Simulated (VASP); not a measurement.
# Sr2Ir (Fm-3m) in VASP: single point with PBEsol+D3(BJ)

Aim: the single point of Sr2Ir with PBEsol+D3(BJ).

Everything below comes from runs of VASP 6.6.1. Logs are shortened: lines on timing, memory, paths and dates and some standing lists are left out, and cuts for length are marked.

## 1. The cell of the first run

The structure is cubic, space group Fm-3m (No. 225). The conventional cell has a = 7.412 Å, b = 7.412 Å, c = 7.412 Å, α = 90.00°, β = 90.00°, γ = 90.00°. Sr (site symmetry -43m) has 4 Ir at 3.21 Å and 6 Sr at 3.71 Å within 4.2 Å. Within 4.2 Å of Ir (site symmetry m-3m) lie 8 Sr at 3.21 Å.

## 2. Single point, PBEsol+D3(BJ)

Input file INCAR:

```
PREC = Accurate ; ENCUT = 500
EDIFF = 1E-6 ; ISMEAR = 1
SIGMA = 0.15 ; LREAL = F
LASPH = T ; NELM = 120
ALGO = Normal ; ISIF = 2
LWAVE = F ; LCHARG = F
GGA = PS ; IVDW = 12
NBANDS = 22 ; GGA_COMPAT = F
```

Input file KPOINTS:

```
regular mesh
0
Gamma
  7 7 7
```

Input file POSCAR:

```
Sr2Ir
1.0
    0.0000000000      3.7060937963      3.7060937963
    3.7060937963      0.0000000000      3.7060937963
    3.7060937963      3.7060937963      0.0000000000
Sr Ir
2 1
Direct
    0.7500000000      0.7500000000      0.7500000000
    0.2500000000      0.2500000000      0.2500000000
    0.0000000000      0.0000000000      0.0000000000
```

Potentials or basis: VASP PAW PBE potentials, release 64 (Sr_sv, Ir).

Command:

```
cat potpaw_PBE.64/Sr_sv/POTCAR potpaw_PBE.64/Ir/POTCAR > POTCAR
mpirun -np 1 vasp_std > vasp.out
```

OUTCAR:

```text
PREC = Accurate
   ENCUT = 500
   EDIFF = 1E-6
   ISMEAR = 1
   LREAL = F
   LASPH = T
   NELM = 120
   ISIF = 2
   GGA = PS
   IVDW = 12
 IVDW          = 12

 ion  position               nearest neighbor table
   1  0.750  0.750  0.750-   3 3.21   3 3.21   3 3.21   3 3.21   2 3.71   2 3.71   2 3.71   2 3.71
                             2 3.71   2 3.71
   2  0.250  0.250  0.250-   3 3.21   3 3.21   3 3.21   3 3.21   1 3.71   1 3.71   1 3.71   1 3.71
                             1 3.71   1 3.71
   3  0.000  0.000  0.000-   1 3.21   2 3.21   1 3.21   1 3.21   1 3.21   2 3.21   2 3.21   2 3.21

  LATTYP: Found a face centered cubic cell.
 ALAT       =     7.4121875926

  Lattice vectors:

 A1 = (   0.0000000000,   3.7060937963,   3.7060937963)
 A2 = (   3.7060937963,   0.0000000000,   3.7060937963)
 A3 = (   3.7060937963,   3.7060937963,   0.0000000000)

Analysis of symmetry for initial positions (statically):
=====================================================================
 Subroutine PRICEL returns:
 Original cell was already a primitive cell.

 Routine SETGRP: Setting up the symmetry group for a
 face centered cubic supercell.

 Subroutine GETGRP returns: Found 48 space group operations
 (whereof 48 operations were pure point group operations)
 out of a pool of 48 trial point group operations.

The static configuration has the point symmetry O_h .

Analysis of symmetry for dynamics (positions and initial velocities):
=====================================================================
 Subroutine PRICEL returns:
 Original cell was already a primitive cell.

 Routine SETGRP: Setting up the symmetry group for a
 face centered cubic supercell.

 Subroutine GETGRP returns: Found 48 space group operations
 (whereof 48 operations were pure point group operations)
 out of a pool of 48 trial point group operations.

The dynamic configuration has the point symmetry O_h .

 Subroutine INISYM returns: Found 48 space group operations
 (whereof 48 operations are pure point group operations),
 and found     1 'primitive' translations

----------------------------------------------------------------------------------------

                                     Primitive cell

  volume of cell :     101.8074

  direct lattice vectors                    reciprocal lattice vectors
     0.000000000  3.706093796  3.706093796    -0.134912937  0.134912937  0.134912937
     3.706093796  0.000000000  3.706093796     0.134912937 -0.134912937  0.134912937
     3.706093796  3.706093796  0.000000000     0.134912937  0.134912937 -0.134912937

  length of vectors
     5.241208110  5.241208110  5.241208110     0.233676062  0.233676062  0.233676062

  position of ions in fractional coordinates (direct lattice)
     0.750000000  0.750000000  0.750000000
     0.250000000  0.250000000  0.250000000
     0.000000000  0.000000000  0.000000000

  ion indices of the primitive-cell ions
   primitive index   ion index
                 1           1
                 2           2
                 3           3

----------------------------------------------------------------------------------------

 KPOINTS: regular mesh

Automatic generation of k-mesh.
 Grid dimensions read from file:
 generate k-points for:    7    7    7

 Generating k-lattice:

  Cartesian coordinates                     Fractional coordinates (reciprocal lattice)
    -0.019273277  0.019273277  0.019273277     0.142857143  0.000000000  0.000000000
     0.019273277 -0.019273277  0.019273277     0.000000000  0.142857143  0.000000000
     0.019273277  0.019273277 -0.019273277     0.000000000  0.000000000  0.142857143

  Length of vectors
     0.033382295  0.033382295  0.033382295

  Shift w.r.t. Gamma in fractional coordinates (k-lattice)
     0.000000000  0.000000000  0.000000000

 Subroutine IBZKPT returns following result:
 ===========================================

 Found     20 irreducible k-points:

 Following reciprocal coordinates:
            Coordinates               Weight
  0.000000  0.000000  0.000000      1.000000
  0.142857  0.000000  0.000000      8.000000
  0.285714  0.000000  0.000000      8.000000
  0.428571  0.000000  0.000000      8.000000
  0.142857  0.142857  0.000000      6.000000
  0.285714  0.142857  0.000000     24.000000
[... 12 lines left out ...]
 -0.428571  0.428571  0.142857     24.000000
 -0.285714  0.428571  0.142857     24.000000
   k-points           NKPTS =     20   k-points in BZ     NKDIM =     20   number of bands    NBANDS=     22
   number of dos      NEDOS =    301   number of ions     NIONS =      3
   total plane-waves  NPLWV =  64000
   dimension x,y,z NGX =    40 NGY =   40 NGZ =   40
   dimension x,y,z NGXF=    80 NGYF=   80 NGZF=   80
   ions per type =               2   1
   NGX,Y,Z   is equivalent  to a cutoff of  12.69, 12.69, 12.69 a.u.
   NGXF,Y,Z  is equivalent  to a cutoff of  25.38, 25.38, 25.38 a.u.
 SYSTEM =  unknown system
   PREC   = accura    normal or accurate (medium, high low for compatibility)
   ISTART =      0    job   : 0-new  1-cont  2-samecut
   ICHARG =      2    charge: 1-file 2-atom 10-const
   ISPIN  =      1    spin polarized calculation?
   LNONCOLLINEAR =      F non collinear calculations
   LSORBIT =      F    spin-orbit coupling
   LASPH  =      T    aspherical Exc in radial PAW
   ENCUT  =  500.0 eV  36.75 Ry    6.06 a.u.   9.56  9.56  9.56*2*pi/ulx,y,z
   NELM   =    120;   NELMIN=  2; NELMDL= -5     # of ELM steps
   EDIFF  = 0.1E-05   stopping-criterion for ELM
   LREAL  =      F    real-space projection
   EDIFFG = 0.1E-04   stopping-criterion for IOM
   NSW    =      0    number of steps for IOM
   IBRION =     -1    ionic relax: 0-MD 1-quasi-New 2-CG
   NFREE  =      0    steps in history (QN), initial steepest desc. (CG)
   ISIF   =      2    stress and relaxation
   ISYM   =      2    0-nonsym 1-usesym 2-fastsym
   POTIM  = 0.5000    time-step for ionic-motion
   TEBEG  =    0.0;   TEEND  =   0.0 temperature during run
   PSTRESS=    0.0 pullay stress
   NELECT =      29.0000    total number of electrons
   NUPDOWN=      -1.0000    fix difference up-down
   EMIN   =  10.00;   EMAX   =-10.00  energy-range for DOS
   EFERMI =   0.00;   METHOD = LEGACY
   ISMEAR =     1;   SIGMA  =   0.15  broadening in eV -4-tet -1-fermi 0-gaus
   EFERMI_NEDOS =   21; number of points for ismear=-14 and -15
   IALGO  =     38    algorithm
   IMIX   =      4    mixing-type and parameters
     AMIX     =   0.40;   BMIX     =  1.00
     AMIX_MAG =   1.60;   BMIX_MAG =  1.00
  volume/ion in A,a.u.               =      33.94       229.01
  Fermi-wavevector in a.u.,A,eV,Ry     =   1.077162  2.035541 15.786545  1.160278
  Thomas-Fermi vector in A             =   2.213066
   LORBIT       =      0    0 simple, 1 ext, 2 COOP (PROOUT), +10 PAW based schemes
   GGA     = PS    functional components
   LHFCALC =     F    Hartree Fock is set to
   AEXX    =    0.0000 exact exchange contribution
   IVDW    =    12    specifies the selected vdW correction
   LEPSILON=     F    determine dielectric tensor
   LRPA    =     F    only Hartree local field effects (RPA)
 non-spin polarized calculation
 Methfessel and Paxton  Order N= 1 SIGMA  =   0.15
  energy-cutoff  :      500.00
  volume of cell :      101.81
 maximum number of plane-waves:      2637
 NGX is ok and might be reduce to    40
   NGX = 19   NGY = 19   NGZ = 19

 number of electron      29.0000000 magnetization

 Free energy of the ion-electron system (eV)
  ---------------------------------------------------
  ext. energy  EPLUGINS =         0.00000000
  ---------------------------------------------------
  free energy    TOTEN  =       -13.42331789 eV

  energy without entropy =      -13.41943980  energy(sigma->0) =      -13.42202519

 E-fermi :   2.2701     XC(G=0):  -8.9656

 val. band max:        2.2509083938   @ k =  -0.2857   0.1429   0.0000
 cond. band min:       2.2741010465   @ k =   0.4286   0.2857   0.1429
 fundamental gap:      0.0231926527
 Fermi energy:         2.2700561195

 k-point     1 :       0.0000    0.0000    0.0000
  band No.  band energies     occupation
      1     -32.7978      2.00000
      2     -32.7061      2.00000
      3     -14.9926      2.00000
      4     -14.9926      2.00000
      5     -14.9926      2.00000
      6     -14.6641      2.00000
[... 14 lines left out ...]
     21       8.9838      0.00000
     22       8.9838      0.00000

 k-point     2 :       0.1429    0.0000    0.0000
  band No.  band energies     occupation
      1     -32.7931      2.00000
      2     -32.7106      2.00000
      3     -14.9788      2.00000
      4     -14.9776      2.00000
      5     -14.9776      2.00000
      6     -14.6896      2.00000
[... 14 lines left out ...]
     21       8.0385      0.00000
     22       8.4656      0.00000

 k-point     3 :       0.2857    0.0000    0.0000
  band No.  band energies     occupation
      1     -32.7799      2.00000
      2     -32.7230      2.00000
      3     -14.9418      2.00000
      4     -14.9349      2.00000
      5     -14.9349      2.00000
      6     -14.7522      2.00000
[... 14 lines left out ...]
     21       7.5033      0.00000
     22       7.5046      0.00000

 k-point     4 :       0.4286    0.0000    0.0000
  band No.  band energies     occupation
      1     -32.7614      2.00000
      2     -32.7411      2.00000
      3     -14.8905      2.00000
      4     -14.8716      2.00000
      5     -14.8716      2.00000
      6     -14.8235      2.00000
[... 14 lines left out ...]
     21       6.6128      0.00000
     22       6.6128      0.00000

 k-point     5 :       0.1429    0.1429    0.0000
  band No.  band energies     occupation
      1     -32.7918      2.00000
      2     -32.7118      2.00000
      3     -15.0012      2.00000
      4     -15.0012      2.00000
      5     -14.9190      2.00000
      6     -14.7542      2.00000
[... 317 lines left out ...]
 k-point    18 :      -0.4286    0.2857    0.1429
  band No.  band energies     occupation
      1     -32.7585      2.00000
      2     -32.7434      2.00000
      3     -15.0408      2.00000
      4     -15.0058      2.00000
      5     -14.8786      2.00000
      6     -14.8010      2.00000
[... 14 lines left out ...]
     21       6.3833      0.00000
     22       7.0624      0.00000

 k-point    19 :      -0.4286    0.4286    0.1429
  band No.  band energies     occupation
      1     -32.7616      2.00000
      2     -32.7401      2.00000
      3     -15.0860      2.00000
      4     -15.0494      2.00000
      5     -14.9617      2.00000
      6     -14.7123      2.00000
[... 14 lines left out ...]
     21       6.5555      0.00000
     22       6.8147      0.00000

 k-point    20 :      -0.2857    0.4286    0.1429
  band No.  band energies     occupation
      1     -32.7526      2.00000
      2     -32.7490      2.00000
      3     -15.0878      2.00000
      4     -15.0481      2.00000
      5     -14.8870      2.00000
      6     -14.7913      2.00000
[... 14 lines left out ...]
     21       6.4965      0.00000
     22       7.2949      0.00000

------------------------ aborting loop because EDIFF is reached ----------------------------------------

 Edisp (eV)   -1.03625

 E8    (eV) :    -0.7704

  FORCE on cell =-STRESS in cart. coord.  units (eV):
  Direction    XX          YY          ZZ          XY          YZ          ZX
  --------------------------------------------------------------------------------------
  -------------------------------------------------------------------------------------
  Total      -3.50967    -3.50967    -3.50967    -0.00000     0.00000     0.00000
  in kB     -55.23293   -55.23293   -55.23293    -0.00000     0.00000     0.00000
  external pressure =      -55.23 kB  Pullay stress =        0.00 kB

 VOLUME and BASIS-vectors are now :
 -----------------------------------------------------------------------------
  energy-cutoff  :      500.00
  volume of cell :      101.81
      direct lattice vectors                 reciprocal lattice vectors
     0.000000000  3.706093796  3.706093796    -0.134912937  0.134912937  0.134912937
     3.706093796  0.000000000  3.706093796     0.134912937 -0.134912937  0.134912937
     3.706093796  3.706093796  0.000000000     0.134912937  0.134912937 -0.134912937

 POSITION                                       TOTAL-FORCE (eV/Angst)
 -----------------------------------------------------------------------------------
      5.55914      5.55914      5.55914        -0.000000     -0.000000      0.000000
      1.85305      1.85305      1.85305         0.000000      0.000000     -0.000000
      0.00000      0.00000      0.00000         0.000000      0.000000      0.000000
 -----------------------------------------------------------------------------------
    total drift:                               -0.000000     -0.000000      0.000000

  FREE ENERGIE OF THE ION-ELECTRON SYSTEM (eV)
  ---------------------------------------------------
  free  energy   TOTEN  =       -14.4595705015 eV

  energy  without entropy=      -14.4556924190  energy(sigma->0) =      -14.45827781
```

Run time: 40 s. Hardware: 1 thread of Intel Xeon (Emerald Rapids), shared host; peak memory 0.26 GiB.

Results:

```yaml
Free_energy: -14.4596 eV
Pressure: -5.5 GPa
Band_gap_on_the_k_mesh: zero (an odd number of electrons rules out a gap without spin polarisation)
Dispersion_energy_per_atom: -0.345 eV
```

Caveat: three body term missing; the cell stands under tension; the PAW data sets were made with another functional, which shifts forces and pressure a little; spin-orbit coupling is left out, which moves the levels of the heavy elements.

The gap in the log of VASP goes by the Fermi energy; the results here count the filled bands.